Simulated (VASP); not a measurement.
Set up this calculation in VASP 6.6.1, as the native input.

```yaml
Task: density of states
Functional: PBEsol
Potentials_or_basis: VASP PAW PBE potentials, release 64 (In_d, Ni, S)
Cutoff: 520 eV
k_mesh: 8 × 8 × 8
Occupations: methfessel-paxton, width 0.1 eV
Spin: no spin polarisation
k_mesh_for_the_DOS: 12 × 12 × 12
Occupations_for_the_DOS: tetrahedron
Further_INCAR_settings: ALGO = Normal; EDIFF = 1e-06; NBANDS = 43
```

The system is In2Ni3S2.

```xyz
7
Lattice="2.6593 1.5353 4.4678 -2.6593 1.5353 4.4678 0.0000 -3.0706 4.4678" Properties=species:S:1:pos:R:3 pbc="T T T"
In    0.0000    0.0000    6.7017
In    0.0000    0.0000    0.0000
Ni    1.3296    0.7677    2.2339
Ni   -1.3296    0.7677    2.2339
Ni    0.0000   -1.5353    2.2339
S     0.0000    0.0000    9.6702
S     0.0000    0.0000    3.7333
```

The cell is a database's computed one.

The input as run:

POSCAR

```
In2Ni3S2                                
1.0
    2.6592504539      1.5353189654      4.4678111229
   -2.6592504539      1.5353189654      4.4678111229
   -0.0000000000     -3.0706379309      4.4678111229
  In              Ni              S             
     2     3     2
Direct
     0.5000000000000000    0.5000000000000000    0.5000000000000000
     0.0000000000000000    0.0000000000000000    0.0000000000000000
     0.5000000000000000    0.0000000000000000    0.0000000000000000
     0.0000000000000000    0.5000000000000000    0.0000000000000000
     0.0000000000000000    0.0000000000000000    0.5000000000000000
     0.7214703067452686    0.7214703067452686    0.7214703067452686
     0.2785296932547315    0.2785296932547315    0.2785296932547315
```

INCAR.step1

```
SYSTEM = In2Ni3S2
ALGO = Normal ; EDIFF = 1E-6
ENCUT = 520 ; GGA = PS
ISIF = 2 ; ISMEAR = 1
KPAR = 4 ; LASPH = .True.
LCHARG = .True. ; LMAXMIX = 4
LREAL = .False. ; LWAVE = .False.
NBANDS = 43 ; NELM = 80
PREC = Accurate ; SIGMA = 0.1
```

KPOINTS.step1

```
k-points
0
Gamma
  8 8 8
  0 0 0
```

INCAR.step2

```
SYSTEM = In2Ni3S2
ALGO = Normal ; EDIFF = 1E-6
ENCUT = 520 ; GGA = PS
ICHARG = 11 ; ISIF = 2
ISMEAR = -5 ; KPAR = 4
LASPH = .True. ; LCHARG = .False.
LMAXMIX = 4 ; LORBIT = 10
LREAL = .False. ; LWAVE = .False.
NBANDS = 43 ; NEDOS = 1001
NELM = 80 ; PREC = Accurate
SIGMA = 0.1
```

KPOINTS.step2

```
k-points
0
Gamma
  12 12 12
  0 0 0
```

Potentials or basis: VASP PAW PBE potentials, release 64 (In_d, Ni, S).

The run is started by

```sh
$ cat potpaw_PBE.64/In_d/POTCAR potpaw_PBE.64/Ni/POTCAR potpaw_PBE.64/S/POTCAR > POTCAR
$ cp INCAR.step1 INCAR
$ cp KPOINTS.step1 KPOINTS
$ mpirun -np 4 vasp_std > vasp.out
$ cp INCAR.step2 INCAR
$ cp KPOINTS.step2 KPOINTS
$ mpirun -np 4 vasp_std > vasp.out
```

Results of the run:

| Property | Result |
| --- | --- |
| Valence electrons inside the program's atomic spheres | In 11.43, 11.37; Ni 9.50; S 3.67 |

Caveat: the run has no spin polarisation.

It took 5.7 min on 4 MPI ranks on Intel(R) Xeon(R) Platinum 8488C (Sapphire Rapids) (shared host), peak memory 0.78 GiB a rank.
